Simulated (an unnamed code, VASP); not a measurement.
# TiS2: VASP beside the unnamed code, part 2 of 2

Aim: how closely do two programs agree when they are given the same cell, functional and k mesh?  The cell comes out of the VASP series on this material, whose earlier steps may have relaxed, scaled or displaced it; both programs get it as it stands.

VASP 6.6.1 and the unnamed code.

So far: Starting point; the unnamed code: band structure, HSE06.

## (3) VASP: band structure, HSE06

Level of this step: HSE06, no spin polarisation; plane waves and PAW (Ti_sv, S) (VASP).

The same cell, functional, mesh and smearing now go to VASP, with its own data sets and cutoff.

Lines of VASP's logs that name or quote its potential files are left out.

INCAR reads:

```
SYSTEM = TiS2
PREC = Accurate
ENCUT = 400
EDIFF = 1E-06
NELM = 100
ISMEAR = 0
SIGMA = 0.02
LREAL = .FALSE.
ALGO = Normal
LHFCALC = .TRUE.
AEXX = 0.25
GGA = PE
HFSCREEN = 0.2
LASPH = .TRUE.
NBANDS = 18
PRECFOCK = Fast
LORBIT = 11
LWAVE = .FALSE.
LCHARG = .FALSE.
KPAR = 4
ISIF = 2
```

POSCAR reads:

```
TiS2
1.0
    3.4120001400      0.0000000000      0.0000000000
   -1.7060000700      2.9548787990      0.0000000000
    0.0000000000      0.0000000000      5.6950000000
Ti S
1 2
Direct
    0.0000000000      0.0000000000      0.0000000000
    0.3333333330      0.6666666670      0.2482062138
    0.6666666670      0.3333333330      0.7517937862
```

KPOINTS reads:

```
Automatic mesh
0
Gamma
6 6 4
0 0 0
```

KPOINTS_OPT reads:

```
Line mode
8
Line-mode
Reciprocal
  0.00000000   0.00000000   0.00000000 GAMMA
  0.50000000   0.00000000   0.00000000 M

  0.50000000   0.00000000   0.00000000 M
  0.33333333   0.33333333   0.00000000 K

  0.33333333   0.33333333   0.00000000 K
  0.00000000   0.00000000   0.00000000 GAMMA

  0.00000000   0.00000000   0.00000000 GAMMA
  0.00000000   0.00000000   0.50000000 A

  0.00000000   0.00000000   0.50000000 A
  0.50000000   0.00000000   0.50000000 L

  0.50000000   0.00000000   0.50000000 L
  0.33333333   0.33333333   0.50000000 H

  0.33333333   0.33333333   0.50000000 H
  0.00000000   0.00000000   0.50000000 A

  0.50000000   0.00000000   0.50000000 L
  0.50000000   0.00000000   0.00000000 M

  0.33333333   0.33333333   0.00000000 K
  0.33333333   0.33333333   0.50000000 H
```

Potentials, in the order of the species: Ti_sv and S (PBE family, release 64).

On the command line:

```sh
$ mpirun -np 4 vasp_std
```

Numbers of over 12 decimals in the logs are rounded to 6 here.

The log of the run:

```text
[banner, memory and clock lines left out]
running    4 mpi-ranks, on    1 nodes
 distrk:  each k-point on    1 cores,    4 groups
 distr:  one band on    1 cores,    1 groups

 POSCAR found type information on POSCAR TiS
 POSCAR found :  2 types and       3 ions
 LDA part: xc-table for (Slater+PW92), standard interpolation
 found WAVECAR, reading the header
 POSCAR, INCAR and KPOINTS ok, starting setup
 FFT: planning ... GRIDC
 FFT: planning ... GRID_SOFT
 FFT: planning ... GRID
 reading WAVECAR
 the WAVECAR file was read successfully
 initial charge from wavefunction
 entering main loop
       N       E                     dE             d eps       ncg     rms          rms(c)
DAV:   1    -0.244384329972E+02   -0.24438E+02   -0.23084E+00   868   0.987E+00    0.325E+00
DAV:   2    -0.242370416079E+02    0.20139E+00   -0.11626E+00   886   0.119E+01    0.181E+00
DAV:   3    -0.242680597060E+02   -0.31018E-01   -0.42893E-02   914   0.251E+00    0.992E-01
DAV:   4    -0.242653240305E+02    0.27357E-02   -0.47479E-02  1102   0.181E+00    0.509E-01
DAV:   5    -0.242645750341E+02    0.74900E-03   -0.82510E-03   894   0.112E+00    0.280E-01
DAV:   6    -0.242649477154E+02   -0.37268E-03   -0.10256E-03  1116   0.219E-01    0.169E-01
DAV:   7    -0.242648820790E+02    0.65636E-04   -0.52092E-04   950   0.267E-01    0.800E-02
DAV:   8    -0.242649003540E+02   -0.18275E-04   -0.19415E-05   990   0.488E-02    0.470E-02
DAV:   9    -0.242649032757E+02   -0.29217E-05   -0.22607E-05  1208   0.382E-02    0.296E-02
DAV:  10    -0.242649049549E+02   -0.16792E-05   -0.52747E-06   938   0.288E-02    0.147E-02
DAV:  11    -0.242649061559E+02   -0.12010E-05   -0.71198E-07   538   0.785E-03    0.819E-03
DAV:  12    -0.242649066941E+02   -0.53819E-06   -0.39504E-07   484   0.743E-03
   1 F= -.24264907E+02 E0= -.24264907E+02  d E =-.400314E-90
 Start KPOINTS_OPT (optional k-point list driver)
k-point batch [1-24\72]
       N       E                     dE             ncg
DAV:   1    -0.209024817860E+04   -0.14947E+05      864
DAV:   2    -0.712954459995E+04   -0.50393E+04      946
DAV:   3    -0.766331255065E+04   -0.53377E+03     1208
DAV:   4    -0.769300094537E+04   -0.29688E+02     1084
DAV:   5    -0.769402181803E+04   -0.10209E+01     1270
DAV:   6    -0.769405228384E+04   -0.30466E-01     1282
DAV:   7    -0.769405287109E+04   -0.58725E-03     1298
DAV:   8    -0.769405288290E+04   -0.11803E-04      994
DAV:   9    -0.769405288320E+04   -0.30339E-06      700
[...]
k-point batch [49-72\72]
       N       E                     dE             ncg
DAV:   1    -0.229204213019E+04   -0.19211E+05      864
DAV:   2    -0.718663553785E+04   -0.48946E+04      888
DAV:   3    -0.771041771988E+04   -0.52378E+03     1140
DAV:   4    -0.774821533298E+04   -0.37798E+02     1160
DAV:   5    -0.774951907055E+04   -0.13037E+01     1262
DAV:   6    -0.774955322780E+04   -0.34157E-01     1242
DAV:   7    -0.774955404841E+04   -0.82061E-03     1278
DAV:   8    -0.774955406641E+04   -0.17999E-04     1064
DAV:   9    -0.774955406681E+04   -0.39355E-06      742
```

OUTCAR, selected parts (step 3):

```text
ion  position               nearest neighbor table
   1  0.000  0.000  0.000-   2 2.42   3 2.42   3 2.42   2 2.42   3 2.42   2 2.42
   2  0.333  0.667  0.248-   1 2.42   1 2.42   1 2.42
   3  0.667  0.333  0.752-   1 2.42   1 2.42   1 2.42

  LATTYP: Found a hexagonal cell.
 ALAT       =     3.4120001400
 C/A-ratio  =     1.6691089585

 Subroutine GETGRP returns: Found 12 space group operations
 (whereof 12 operations were pure point group operations)

The static configuration has the point symmetry D_3d.

 Found     24 irreducible k-points:

   k-points           NKPTS =     24   k-points in BZ     NKDIM =    144   number of bands    NBANDS=     18

   dimension x,y,z NGX =    24 NGY =   24 NGZ =   40
   dimension x,y,z NGXF=    48 NGYF=   48 NGZF=   80

   ENCUT  =  400.0 eV  29.40 Ry    5.42 a.u.   5.56  5.56  9.29*2*pi/ulx,y,z

   NELECT =      24.0000    total number of electrons

 k-points in reciprocal lattice and weights: Automatic mesh
   0.00000000  0.00000000  0.00000000       0.007
   0.16666667 -0.00000000  0.00000000       0.042
   0.33333333 -0.00000000  0.00000000       0.042
   0.50000000  0.00000000  0.00000000       0.021
   0.16666667  0.16666667  0.00000000       0.042
   0.33333333  0.16666667  0.00000000       0.083
   0.33333333  0.33333333  0.00000000       0.014
   0.00000000  0.00000000  0.25000000       0.014
   0.16666667 -0.00000000  0.25000000       0.042
[...]
0.33333333  0.16666667  0.50000000       0.083
   0.33333333  0.33333333  0.50000000       0.014

  exchange ACFDT corr.  =         0.00000000  see jH, gK, PRB 81, 115126

 average (electrostatic) potential at core
       1 -71.5570       2 -82.0207       3 -82.0207

 E-fermi :   5.4192

 k-point     1 :       0.0000    0.0000    0.0000
  band No.  band energies     occupation
    ...
      8       1.7490      2.00000
      9       1.7490      2.00000
     10       4.9775      2.00000
     11       5.1107      2.00000
     12       5.1107      2.00000
     13       6.2695      0.00000
     14       6.2695      0.00000
     15       6.8668      0.00000
     16       9.3405      0.00000
     17       9.3405      0.00000
    ...

 k-point     2 :       0.1667   -0.0000    0.0000
  band No.  band energies     occupation
    ...
      8       1.2205      2.00000
      9       1.8571      2.00000
     10       3.0620      2.00000
     11       4.1498      2.00000
     12       4.7637      2.00000
     13       6.3873      0.00000
     14       7.1308      0.00000
     15       7.3219      0.00000
     16       8.9843      0.00000
     17       9.2165      0.00000
    ...

 k-point     3 :       0.3333   -0.0000    0.0000
  band No.  band energies     occupation
    ...
      8       0.6663      2.00000
      9       0.9298      2.00000
     10       1.9589      2.00000
     11       3.3600      2.00000
     12       3.3606      2.00000
     13       6.0927      0.00000
     14       7.5055      0.00000
     15       7.9050      0.00000
     16       9.4505      0.00000
     17       9.5179      0.00000
    ...

  Total       -0.3679814     -0.3679814     -0.2666711      0.0000000      0.0000000      0.0000000
  in kB      -10.2681928    -10.2681928     -7.4412204      0.0000000      0.0000000      0.0000000
  external PRESSURE =      -9.3258687 kB  Pullay stress =       0.0000000 kB

  energy-cutoff  :      400.00
  volume of cell :       57.42
      direct lattice vectors                 reciprocal lattice vectors
     3.412000140  0.000000000  0.000000000     0.293083224  0.169211678  0.000000000
    -1.706000070  2.954878799  0.000000000     0.000000000  0.338423356  0.000000000
     0.000000000  0.000000000  5.695000000     0.000000000  0.000000000  0.175592625

 POSITION                                       TOTAL-FORCE (eV/Angst)
 -----------------------------------------------------------------------------------
      0.00000      0.00000      0.00000         0.000000      0.000000      0.000000
     -0.00000      1.96992      1.41353        -0.000000      0.000000     -0.373685
      1.70600      0.98496      4.28147        -0.000000      0.000000      0.373685
 -----------------------------------------------------------------------------------
    total drift:                               -0.000000     -0.000000      0.000001

  FREE ENERGIE OF THE ION-ELECTRON SYSTEM (eV)
  ---------------------------------------------------
  free  energy   TOTEN  =       -24.2649066941 eV

  energy  without entropy=      -24.2649066941  energy(sigma->0) =      -24.26490669

 total charge
# of ion       s       p       d       tot
------------------------------------------
    1        2.191   6.215   1.663  10.069
    2        1.349   2.403   0.000   3.752
    3        1.349   2.403   0.000   3.752
--------------------------------------------------
tot          4.888  11.021   1.663  17.572

[... 3 further parts left out ...]
```

The run ends at a pressure of -0.93 GPa, with forces up to 0.37 eV/Å.

## (4) Differences

Known differences besides the PAW data sets themselves: exact exchange at q = 0 is treated differently, which shows on coarse meshes; VASP keeps PBE cores, the unnamed code makes them for the functional; the cutoff is 420 eV in the unnamed code and 400 eV in VASP; VASP takes a coarser grid for exact exchange (PRECFOCK = Fast). Total energies have different zeros and are not compared.

Both answers:

```
                     quantity  unnamed  VASP  difference
               pressure (GPa)   -0.54  -0.93       +0.39
gap over the path points (eV)   0.604  0.591      +0.013
```

Forces (eV/Å; atoms numbered as in POSCAR):

```
atom       unnamed x, y, z          VASP x, y, z
 Ti1   0.000, 0.000, 0.000   0.000, 0.000, 0.000
  S2  0.000, 0.000, -0.377  0.000, 0.000, -0.374
  S3   0.000, 0.000, 0.377   0.000, 0.000, 0.374
```

Levels at points of the path, from each program's valence-band top (eV; 4 filled, then empty):

```
k (reciprocal lattice)                                 unnamed                                    VASP
     0.000 0.000 0.000    -3.36 -0.13 0.00 0.00 1.17 1.17 1.77    -3.36 -0.13 0.00 0.00 1.16 1.16 1.76
     0.429 0.000 0.000  -3.74 -3.18 -2.61 -1.89 0.88 2.43 2.92  -3.75 -3.18 -2.62 -1.90 0.87 2.42 2.92
     0.405 0.190 0.000  -3.60 -3.37 -3.09 -2.67 1.78 2.48 2.79  -3.60 -3.38 -3.10 -2.68 1.77 2.47 2.78
     0.190 0.190 0.000  -4.28 -3.26 -2.67 -1.39 1.57 2.45 2.77  -4.28 -3.26 -2.68 -1.41 1.56 2.44 2.75
     0.000 0.000 0.071  -3.36 -0.26 -0.01 -0.01 1.17 1.17 1.83  -3.36 -0.27 -0.01 -0.01 1.16 1.16 1.82
     0.000 0.000 0.500  -3.32 -2.74 -0.18 -0.18 1.15 1.15 2.40  -3.32 -2.74 -0.18 -0.18 1.14 1.14 2.38
     0.429 0.000 0.500  -3.35 -3.20 -1.62 -1.58 0.67 2.44 2.87  -3.35 -3.21 -1.63 -1.58 0.66 2.43 2.86
     0.500 0.000 0.500  -3.38 -3.28 -1.58 -1.54 0.60 2.42 2.89  -3.38 -3.29 -1.58 -1.56 0.59 2.41 2.88
     0.381 0.238 0.500  -3.91 -3.51 -2.72 -2.33 1.75 2.51 2.52  -3.92 -3.51 -2.73 -2.35 1.74 2.50 2.51
     0.190 0.190 0.500  -3.10 -2.91 -2.71 -1.70 1.76 2.02 2.77  -3.11 -2.91 -2.71 -1.71 1.75 2.01 2.76
```

The forces differ by 1.6 meV/Å r.m.s., which is 0.9 % of the r.m.s. force of 0.18 eV/Å (both taken over all components). Among the levels compared (up to four filled and three empty ones at each point), filled levels agree within 16 meV and empty ones within 22 meV.

## (5) What came out

```json
{
  "difference in gap over the path points (band structure, HSE06)": "0.013 eV"
}
```

In words: The difference in gap over the path points is 0.013 eV (band structure, HSE06), within the 0.08 eV picked in this series as the mark of a large difference. How closely two codes agree says nothing of how well the functional describes the real material.

[Lines on the potential files, build, host, timing and source positions are cut from VASP's logs without a mark.]

[Logs are printed without paths, hosts, clocks, repeated set-up lines and the standing remarks that a program may print on its own settings, such as how far it seeks lower states.]

[Hosts, paths, dates, database ids (printed as entryN), source tags and the programs' standing remarks are cut or masked in the printed files.]
